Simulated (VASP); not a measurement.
# Rb2Te (Fm-3m): band edges, masses and strain, part 6 of 9

Wanted: where the band edges of Rb2Te lie, how heavy the carriers are and how strain moves the gap. The start is a computed cell from the Materials Project.

VASP 6.6.1, plane waves and PAW; the level of theory is named at each step.

So far, least gap on mesh and path (eV): step 3 (bands on a dense mesh, LDA) 1.66; step 5 (bands with spin-orbit coupling, LDA, spin-orbit coupling) 1.48; step 8 (bands on the mesh of the strain series, LDA) 1.66.

**9. Strained cell, atoms relaxed, strain hydrostatic -0.5 %**

Level of this step: LDA; plane waves and PAW (Rb_sv, Te) (VASP).

Strain can move atoms inside the cell where symmetry leaves them free, so a relaxation comes before the gap is read.

INCAR reads:

```
SYSTEM = Rb2Te
PREC = Accurate
ENCUT = 400
EDIFF = 1E-06
NELM = 100
ISMEAR = 0
SIGMA = 0.02
LREAL = .FALSE.
ALGO = Normal
GGA = CA
NBANDS = 18
LORBIT = 11
LWAVE = .FALSE.
LCHARG = .FALSE.
KPAR = 4
IBRION = 2
NSW = 30
ISIF = 2
EDIFFG = -0.003
```

POSCAR reads:

```
Rb2Te
1.0
    0.0000000000      4.2596984800      4.2596984800
    4.2596984800      0.0000000000      4.2596984800
    4.2596984800      4.2596984800      0.0000000000
Rb Te
2 1
Direct
    0.2500000000      0.2500000000      0.2500000000
    0.7500000000      0.7500000000      0.7500000000
    0.0000000000      0.0000000000      0.0000000000
```

KPOINTS reads:

```
Automatic mesh
0
Gamma
6 6 6
0 0 0
```

PAW data sets: Rb_sv and Te (LDA family, release 64).

On the command line:

```console
$ mpirun -np 4 vasp_std
```

Output:

```text
[... set-up lines as in an earlier step ...]
 entering main loop
       N       E                     dE             d eps       ncg     rms          rms(c)
DAV:   1     0.119250445715E+03    0.11925E+03   -0.84853E+03   576   0.866E+02
DAV:   2     0.156729712735E+01   -0.11768E+03   -0.11623E+03   660   0.193E+02
DAV:   3    -0.953767531068E+01   -0.11105E+02   -0.11079E+02   988   0.549E+01
DAV:   4    -0.976457025067E+01   -0.22689E+00   -0.22681E+00   790   0.795E+00
DAV:   5    -0.977540021645E+01   -0.10830E-01   -0.10830E-01   864   0.121E+00    0.391E+00
DAV:   6    -0.905614321300E+01    0.71926E+00   -0.14415E+00   644   0.397E+00    0.287E+00
DAV:   7    -0.893017923259E+01    0.12596E+00   -0.10138E+00   646   0.291E+00    0.159E+00
DAV:   8    -0.893668326724E+01   -0.65040E-02   -0.19079E-01   630   0.143E+00    0.277E-01
DAV:   9    -0.893099820844E+01    0.56851E-02   -0.38258E-02   670   0.556E-01    0.227E-01
DAV:  10    -0.893175651871E+01   -0.75831E-03   -0.36419E-03   774   0.177E-01    0.847E-02
DAV:  11    -0.893247229165E+01   -0.71577E-03   -0.96659E-04   608   0.147E-01    0.318E-02
DAV:  12    -0.893247240378E+01   -0.11212E-06   -0.13433E-04   790   0.544E-02    0.142E-02
DAV:  13    -0.893249601489E+01   -0.23611E-04   -0.38556E-05   616   0.275E-02    0.105E-02
DAV:  14    -0.893249458557E+01    0.14293E-05   -0.75921E-06   670   0.108E-02    0.569E-03
DAV:  15    -0.893249481898E+01   -0.23341E-06   -0.52820E-07   512   0.386E-03
   1 F= -.89324948E+01 E0= -.89324948E+01  d E =-.893249E+01
 curvature:   0.00 expect dE= 0.000E+00 dE for cont linesearch  0.000E+00
 trial: gam= 0.00000 g(F)=  0.211E-50 g(S)=  0.000E+00 ort = 0.000E+00 (trialstep = 0.100E+01)
 search vector abs. value=  0.100E-09
 reached required accuracy - stopping structural energy minimisation
```

Run time: 4.8 s. Hardware: 4 MPI ranks of Intel Xeon 6975P-C (Granite Rapids), shared host; peak memory 0.78 GiB.

From OUTCAR (step 9):

```text
   ENCUT  =  400.0 eV  29.40 Ry    5.42 a.u.   9.82  9.82  9.82*2*pi/ulx,y,z

   NELECT =      24.0000    total number of electrons

 E-fermi :  -0.0864

 k-point     1 :       0.0000    0.0000    0.0000
  band No.  band energies     occupation
    ...
      8     -10.6164      2.00000
      9      -8.8696      2.00000
     10      -0.4803      2.00000
     11      -0.4803      2.00000
     12      -0.4803      2.00000
     13       1.4238      0.00000
     14       3.9750      0.00000
     15       3.9750      0.00000
     16       5.9829      0.00000
     17       5.9829      0.00000
    ...

  Total       -1.0536394     -1.0536394     -1.0536394     -0.0000000      0.0000000      0.0000000
  in kB      -10.9203366    -10.9203366    -10.9203366     -0.0000000      0.0000000      0.0000000
  external PRESSURE =     -10.9203366 kB  Pullay stress =       0.0000000 kB

 POSITION                                       TOTAL-FORCE (eV/Angst)
 -----------------------------------------------------------------------------------
      2.12985      2.12985      2.12985        -0.000000     -0.000000     -0.000000
      6.38955      6.38955      6.38955         0.000000      0.000000      0.000000
      0.00000      0.00000      0.00000        -0.000000     -0.000000     -0.000000
 -----------------------------------------------------------------------------------
    total drift:                                0.000000     -0.000000      0.000000

  FREE ENERGIE OF THE ION-ELECTRON SYSTEM (eV)
  ---------------------------------------------------
  free  energy   TOTEN  =        -8.9324948190 eV

  energy  without entropy=       -8.9324948190  energy(sigma->0) =       -8.93249482

[... 5 parts as in an earlier step ...]

[... 12 further parts left out ...]
```

CONTCAR:

```
Rb2Te
   1.00000000000000
     0.0000000000000000    4.2596984800000000    4.2596984800000000
     4.2596984800000000    0.0000000000000000    4.2596984800000000
     4.2596984800000000    4.2596984800000000    0.0000000000000000
  Rb              Te
     2     1
Direct
     0.2500000000000000    0.2500000000000000    0.2500000000000000
     0.7500000000000000    0.7500000000000000    0.7500000000000000
     0.0000000000000000    0.0000000000000000    0.0000000000000000
```

The forces vanish from the start, and no atom moves.

This step gave:

- bands: 18
- free energy (TOTEN): -8.932 eV
- Fermi energy: -0.0864 eV
- pressure: -1.092 GPa
- gap on the k-mesh: 1.684 eV
- least direct gap on the k-mesh: 1.904 eV

**10. Bands of the strained cell, strain hydrostatic -0.5 %**

The gap is read at the strained, relaxed geometry.

INCAR: that of step 9 with these lines changed.

```diff
@@ -10,3 +10,3 @@
 GGA = CA
-NBANDS = 18
+NBANDS = 25
 LORBIT = 11
@@ -15,5 +15,2 @@
 KPAR = 4
-IBRION = 2
-NSW = 30
 ISIF = 2
-EDIFFG = -0.003
```

POSCAR is that of step 9.

KPOINTS is that of step 9.

KPOINTS_OPT reads:

```
Line mode
16
Line-mode
Reciprocal
  0.00000000   0.00000000   0.00000000 GAMMA
  0.50000000   0.00000000   0.50000000 X

  0.50000000   0.00000000   0.50000000 X
  0.50000000   0.25000000   0.75000000 W

  0.50000000   0.25000000   0.75000000 W
  0.37500000   0.37500000   0.75000000 K

  0.37500000   0.37500000   0.75000000 K
  0.00000000   0.00000000   0.00000000 GAMMA

  0.00000000   0.00000000   0.00000000 GAMMA
  0.50000000   0.50000000   0.50000000 L

  0.50000000   0.50000000   0.50000000 L
  0.62500000   0.25000000   0.62500000 U

  0.62500000   0.25000000   0.62500000 U
  0.50000000   0.25000000   0.75000000 W

  0.50000000   0.25000000   0.75000000 W
  0.50000000   0.50000000   0.50000000 L

  0.50000000   0.50000000   0.50000000 L
  0.37500000   0.37500000   0.75000000 K

  0.62500000   0.25000000   0.62500000 U
  0.50000000   0.00000000   0.50000000 X
```

On the command line:

```console
$ mpirun -np 4 vasp_std
```

Output:

```text
[... set-up lines as in an earlier step ...]
 entering main loop
       N       E                     dE             d eps       ncg     rms          rms(c)
DAV:   1     0.110306718980E+03    0.11031E+03   -0.79446E+03   800   0.617E+02
DAV:   2     0.614783063904E+00   -0.10969E+03   -0.10568E+03   980   0.153E+02
DAV:   3    -0.952921935566E+01   -0.10144E+02   -0.10102E+02  1350   0.398E+01
DAV:   4    -0.976643018243E+01   -0.23721E+00   -0.23706E+00  1136   0.602E+00
DAV:   5    -0.977540528874E+01   -0.89751E-02   -0.89748E-02  1199   0.878E-01    0.392E+00
DAV:   6    -0.905789272862E+01    0.71751E+00   -0.85282E-01   971   0.286E+00    0.268E+00
DAV:   7    -0.893276903313E+01    0.12512E+00   -0.68152E-01   981   0.212E+00    0.158E+00
DAV:   8    -0.894393747800E+01   -0.11168E-01   -0.16227E-01   887   0.105E+00    0.523E-01
DAV:   9    -0.893116230195E+01    0.12775E-01   -0.47561E-02   857   0.537E-01    0.143E-01
DAV:  10    -0.893214470319E+01   -0.98240E-03   -0.45621E-03  1053   0.197E-01    0.916E-02
DAV:  11    -0.893250166911E+01   -0.35697E-03   -0.93478E-04   960   0.960E-02    0.370E-02
DAV:  12    -0.893248927871E+01    0.12390E-04   -0.65426E-05  1160   0.285E-02    0.236E-02
DAV:  13    -0.893249860991E+01   -0.93312E-05   -0.21251E-05   948   0.187E-02    0.118E-02
DAV:  14    -0.893249502871E+01    0.35812E-05   -0.23169E-05   941   0.128E-02    0.748E-03
DAV:  15    -0.893249480988E+01    0.21883E-06   -0.26161E-06   815   0.481E-03
   1 F= -.89324948E+01 E0= -.89324948E+01  d E =-.169571E-24
 Start KPOINTS_OPT (optional k-point list driver)
k-point batch [1-16\160]
       N       E                     dE             ncg
DAV:   1    -0.227949056511E+04   -0.66901E+04      800
DAV:   2    -0.394928783979E+04   -0.16698E+04     1022
DAV:   3    -0.408355271962E+04   -0.13426E+03     1313
DAV:   4    -0.408731866834E+04   -0.37659E+01     1143
DAV:   5    -0.408742923275E+04   -0.11056E+00     1263
DAV:   6    -0.408743128416E+04   -0.20514E-02     1111
DAV:   7    -0.408743131820E+04   -0.34040E-04     1279
DAV:   8    -0.408743131874E+04   -0.54446E-06      822
[...]
k-point batch [145-160\160]
       N       E                     dE             ncg
DAV:   1    -0.221826544284E+04   -0.10613E+05      800
DAV:   2    -0.392739781729E+04   -0.17091E+04      974
DAV:   3    -0.408336697262E+04   -0.15597E+03     1396
DAV:   4    -0.408761340889E+04   -0.42464E+01     1136
DAV:   5    -0.408773024028E+04   -0.11683E+00     1263
DAV:   6    -0.408773232894E+04   -0.20887E-02     1168
DAV:   7    -0.408773235610E+04   -0.27159E-04     1271
DAV:   8    -0.408773235660E+04   -0.49250E-06     1048
```

The job ended after 29 s (4 MPI ranks; peak memory 0.92 GiB).

Parts of OUTCAR (step 10):

```text
   NELECT =      24.0000    total number of electrons

 E-fermi :  -0.1206

 k-point     1 :       0.0000    0.0000    0.0000
  band No.  band energies     occupation
    ...
      8     -10.6163      2.00000
      9      -8.8698      2.00000
     10      -0.4804      2.00000
     11      -0.4804      2.00000
     12      -0.4804      2.00000
     13       1.4239      0.00000
     14       3.9751      0.00000
     15       3.9751      0.00000
     16       5.9830      0.00000
     17       5.9830      0.00000
    ...

  Total       -1.0515630     -1.0515630     -1.0515630     -0.0000000     -0.0000000      0.0000000
  in kB      -10.8988161    -10.8988161    -10.8988161     -0.0000000     -0.0000000      0.0000000
  external PRESSURE =     -10.8988161 kB  Pullay stress =       0.0000000 kB

 POSITION                                       TOTAL-FORCE (eV/Angst)
 -----------------------------------------------------------------------------------
      2.12985      2.12985      2.12985         0.000000      0.000000      0.000000
      6.38955      6.38955      6.38955        -0.000000     -0.000000     -0.000000
      0.00000      0.00000      0.00000        -0.000000     -0.000000     -0.000000
 -----------------------------------------------------------------------------------
    total drift:                                0.000000     -0.000000      0.000000

  FREE ENERGIE OF THE ION-ELECTRON SYSTEM (eV)
  ---------------------------------------------------
  free  energy   TOTEN  =        -8.9324948099 eV

  energy  without entropy=       -8.9324948099  energy(sigma->0) =       -8.93249481

[... 8 parts as in an earlier step ...]

[... 9 further parts left out ...]
```

Numbers from this step:

```yaml
bands: 25
fermi_energy: -0.1206 eV
pressure: -1.090 GPa
least_gap_on_mesh_and_path: 1.684 eV
least_direct_gap_on_mesh_and_path: 1.904 eV
```

Electronic bands along the path, in eV, zero at the valence-band top; v1 is the highest filled band, c1 the lowest empty one:

| point | v4 | v3 | v2 | v1 | c1 | c2 | c3 | c4 |
| --- | --- | --- | --- | --- | --- | --- | --- | --- |
| Γ | -8.61 | -0.22 | -0.22 | -0.22 | 1.68 | 4.24 | 4.24 | 6.24 |
| 0.53 of the way | -8.46 | -0.66 | -0.10 | -0.10 | 3.05 | 3.84 | 4.66 | 4.72 |
| X | -8.35 | -0.82 | 0.00 | 0.00 | 2.84 | 3.78 | 5.19 | 5.48 |
| 0.47 of the way | -8.35 | -0.72 | -0.12 | 0.00 | 2.91 | 3.94 | 5.03 | 5.42 |
| W | -8.35 | -0.43 | -0.43 | -0.01 | 3.00 | 4.41 | 4.41 | 5.28 |
| 0.47 of the way | -8.35 | -0.56 | -0.30 | -0.01 | 3.01 | 4.17 | 4.71 | 5.28 |
| K | -8.36 | -0.61 | -0.23 | -0.02 | 3.02 | 4.05 | 5.02 | 5.29 |
| 0.47 of the way | -8.45 | -0.54 | -0.19 | -0.13 | 3.12 | 4.14 | 4.37 | 5.16 |
| Γ | -8.61 | -0.22 | -0.22 | -0.22 | 1.68 | 4.24 | 4.24 | 6.24 |
| 0.47 of the way | -8.51 | -0.49 | -0.16 | -0.16 | 2.57 | 4.33 | 4.33 | 5.26 |
| L | -8.40 | -0.63 | -0.09 | -0.09 | 3.60 | 3.96 | 4.56 | 4.56 |
| 0.47 of the way | -8.38 | -0.56 | -0.22 | -0.06 | 3.46 | 3.93 | 4.73 | 4.75 |
| U | -8.36 | -0.61 | -0.23 | -0.02 | 3.02 | 4.05 | 5.02 | 5.29 |
| 0.53 of the way | -8.35 | -0.56 | -0.30 | -0.01 | 3.01 | 4.17 | 4.71 | 5.28 |
| W | -8.35 | -0.43 | -0.43 | -0.01 | 3.00 | 4.41 | 4.41 | 5.28 |
| 0.47 of the way | -8.37 | -0.52 | -0.29 | -0.05 | 3.29 | 4.11 | 4.66 | 4.86 |
| L | -8.40 | -0.63 | -0.09 | -0.09 | 3.60 | 3.96 | 4.56 | 4.56 |
| 0.53 of the way | -8.38 | -0.55 | -0.24 | -0.06 | 3.38 | 4.00 | 4.75 | 4.78 |
| K | -8.36 | -0.61 | -0.23 | -0.02 | 3.02 | 4.05 | 5.02 | 5.29 |
| jump to U | -8.36 | -0.61 | -0.23 | -0.02 | 3.02 | 4.05 | 5.02 | 5.29 |
| 0.53 of the way | -8.35 | -0.77 | -0.06 | 0.00 | 2.88 | 3.86 | 5.22 | 5.31 |
| X | -8.35 | -0.82 | 0.00 | 0.00 | 2.84 | 3.78 | 5.19 | 5.48 |

Of the projections kept (Rb, Te), the largest for each band there; the rest of the weight can lie on other orbitals:

| point | v4 | v3 | v2 | v1 | c1 | c2 | c3 | c4 |
| --- | --- | --- | --- | --- | --- | --- | --- | --- |
| Γ | Te 0.99 | Te 0.93 | Te 0.93 | Te 0.93 | Te 0.52 | Rb 0.90 | Rb 0.90 | Rb 0.62 |
| X | Te 0.89 | Te 0.90 | Te 0.90 | Te 0.90 | Rb 0.90 | Rb 0.88 | Rb 1.00 | Te 0.71 |
| W | Te 0.88 | Te 0.89 | Te 0.89 | Te 0.90 | Rb 0.82 | Rb 0.64 | Rb 0.64 | Rb 0.85 |
| K | Te 0.88 | Te 0.89 | Te 0.89 | Te 0.91 | Rb 0.80 | Rb 0.71 | Te 0.55 | Rb 0.86 |
| Γ | Te 0.99 | Te 0.93 | Te 0.93 | Te 0.93 | Te 0.52 | Rb 0.90 | Rb 0.90 | Rb 0.62 |
| L | Te 0.89 | Te 0.87 | Te 0.92 | Te 0.92 | Rb 0.67 | Te 0.62 | Rb 0.87 | Rb 0.87 |

For the least gap on mesh and path, step 8 gave 1.66 eV; this run, with strain hydrostatic -0.5 %, gives 1.68 eV.

**11. Strained cell, atoms relaxed, strain hydrostatic 0.5 %**

INCAR: that of step 10 with these lines changed.

```diff
@@ -10,3 +10,3 @@
 GGA = CA
-NBANDS = 25
+NBANDS = 18
 LORBIT = 11
@@ -15,2 +15,5 @@
 KPAR = 4
+IBRION = 2
+NSW = 30
 ISIF = 2
+EDIFFG = -0.003
```

POSCAR reads:

```
Rb2Te
1.0
    0.0000000000      4.3025095200      4.3025095200
    4.3025095200      0.0000000000      4.3025095200
    4.3025095200      4.3025095200      0.0000000000
Rb Te
2 1
Direct
    0.2500000000      0.2500000000      0.2500000000
    0.7500000000      0.7500000000      0.7500000000
    0.0000000000      0.0000000000      0.0000000000
```

KPOINTS is that of step 10.

On the command line:

```console
$ mpirun -np 4 vasp_std
```

Output:

```text
[... set-up lines as in an earlier step ...]
 entering main loop
       N       E                     dE             d eps       ncg     rms          rms(c)
DAV:   1     0.119424341181E+03    0.11942E+03   -0.82996E+03   576   0.851E+02
DAV:   2     0.138620419098E+01   -0.11804E+03   -0.11479E+03   680   0.195E+02
DAV:   3    -0.953213888910E+01   -0.10918E+02   -0.10898E+02   980   0.548E+01
DAV:   4    -0.974125435366E+01   -0.20912E+00   -0.20901E+00   810   0.753E+00
[...]
DAV:  13    -0.889657653151E+01   -0.27347E-04   -0.44139E-05   624   0.293E-02    0.121E-02
DAV:  14    -0.889657489918E+01    0.16323E-05   -0.81141E-06   684   0.111E-02    0.703E-03
DAV:  15    -0.889657515899E+01   -0.25981E-06   -0.62921E-07   500   0.415E-03
   1 F= -.88965752E+01 E0= -.88965752E+01  d E =-.889658E+01
[...]
reached required accuracy - stopping structural energy minimisation
```

Wall time 5.2 s (4 MPI ranks); peak memory 0.77 GiB; 19 s of CPU time.

From OUTCAR (step 11):

```text
  Total       -1.3580580     -1.3580580     -1.3580580     -0.0000000     -0.0000000     -0.0000000
  in kB      -13.6594557    -13.6594557    -13.6594557     -0.0000000     -0.0000000     -0.0000000
  external PRESSURE =     -13.6594557 kB  Pullay stress =       0.0000000 kB

 POSITION                                       TOTAL-FORCE (eV/Angst)
 -----------------------------------------------------------------------------------
      2.15125      2.15125      2.15125         0.000000      0.000000      0.000000
      6.45376      6.45376      6.45376         0.000000     -0.000000     -0.000000
      0.00000      0.00000      0.00000        -0.000000     -0.000000      0.000000
 -----------------------------------------------------------------------------------
    total drift:                                0.000000     -0.000000      0.000000

  FREE ENERGIE OF THE ION-ELECTRON SYSTEM (eV)
  ---------------------------------------------------
  free  energy   TOTEN  =        -8.8965751590 eV

  energy  without entropy=       -8.8965751590  energy(sigma->0) =       -8.89657516

[... 2 parts as in an earlier step ...]

[... 2 further parts left out ...]
[key lines of the parts left out:]
E-fermi :  -0.2538
```

The forces vanish from the start, and no atom moves.

(Continued in part 7 of 9.)

[Lines on the potential files, build, host, timing and source positions are cut from VASP's logs without a mark.]

[Logs are printed without paths, hosts, clocks, repeated set-up lines and the standing remarks that a program may print on its own settings, such as how far it seeks lower states.]

[Hosts, paths, dates, database ids (printed as entryN), source tags and the programs' standing remarks are cut or masked in the printed files.]

[In band tables of VASP the shares of atoms and orbitals are scaled to a sum of 1 inside the atoms' spheres.]

[Gaps and slopes under strain along one axis are those of the sampled path and mesh points; where strain splits equal valleys, another of them can be the edge.]
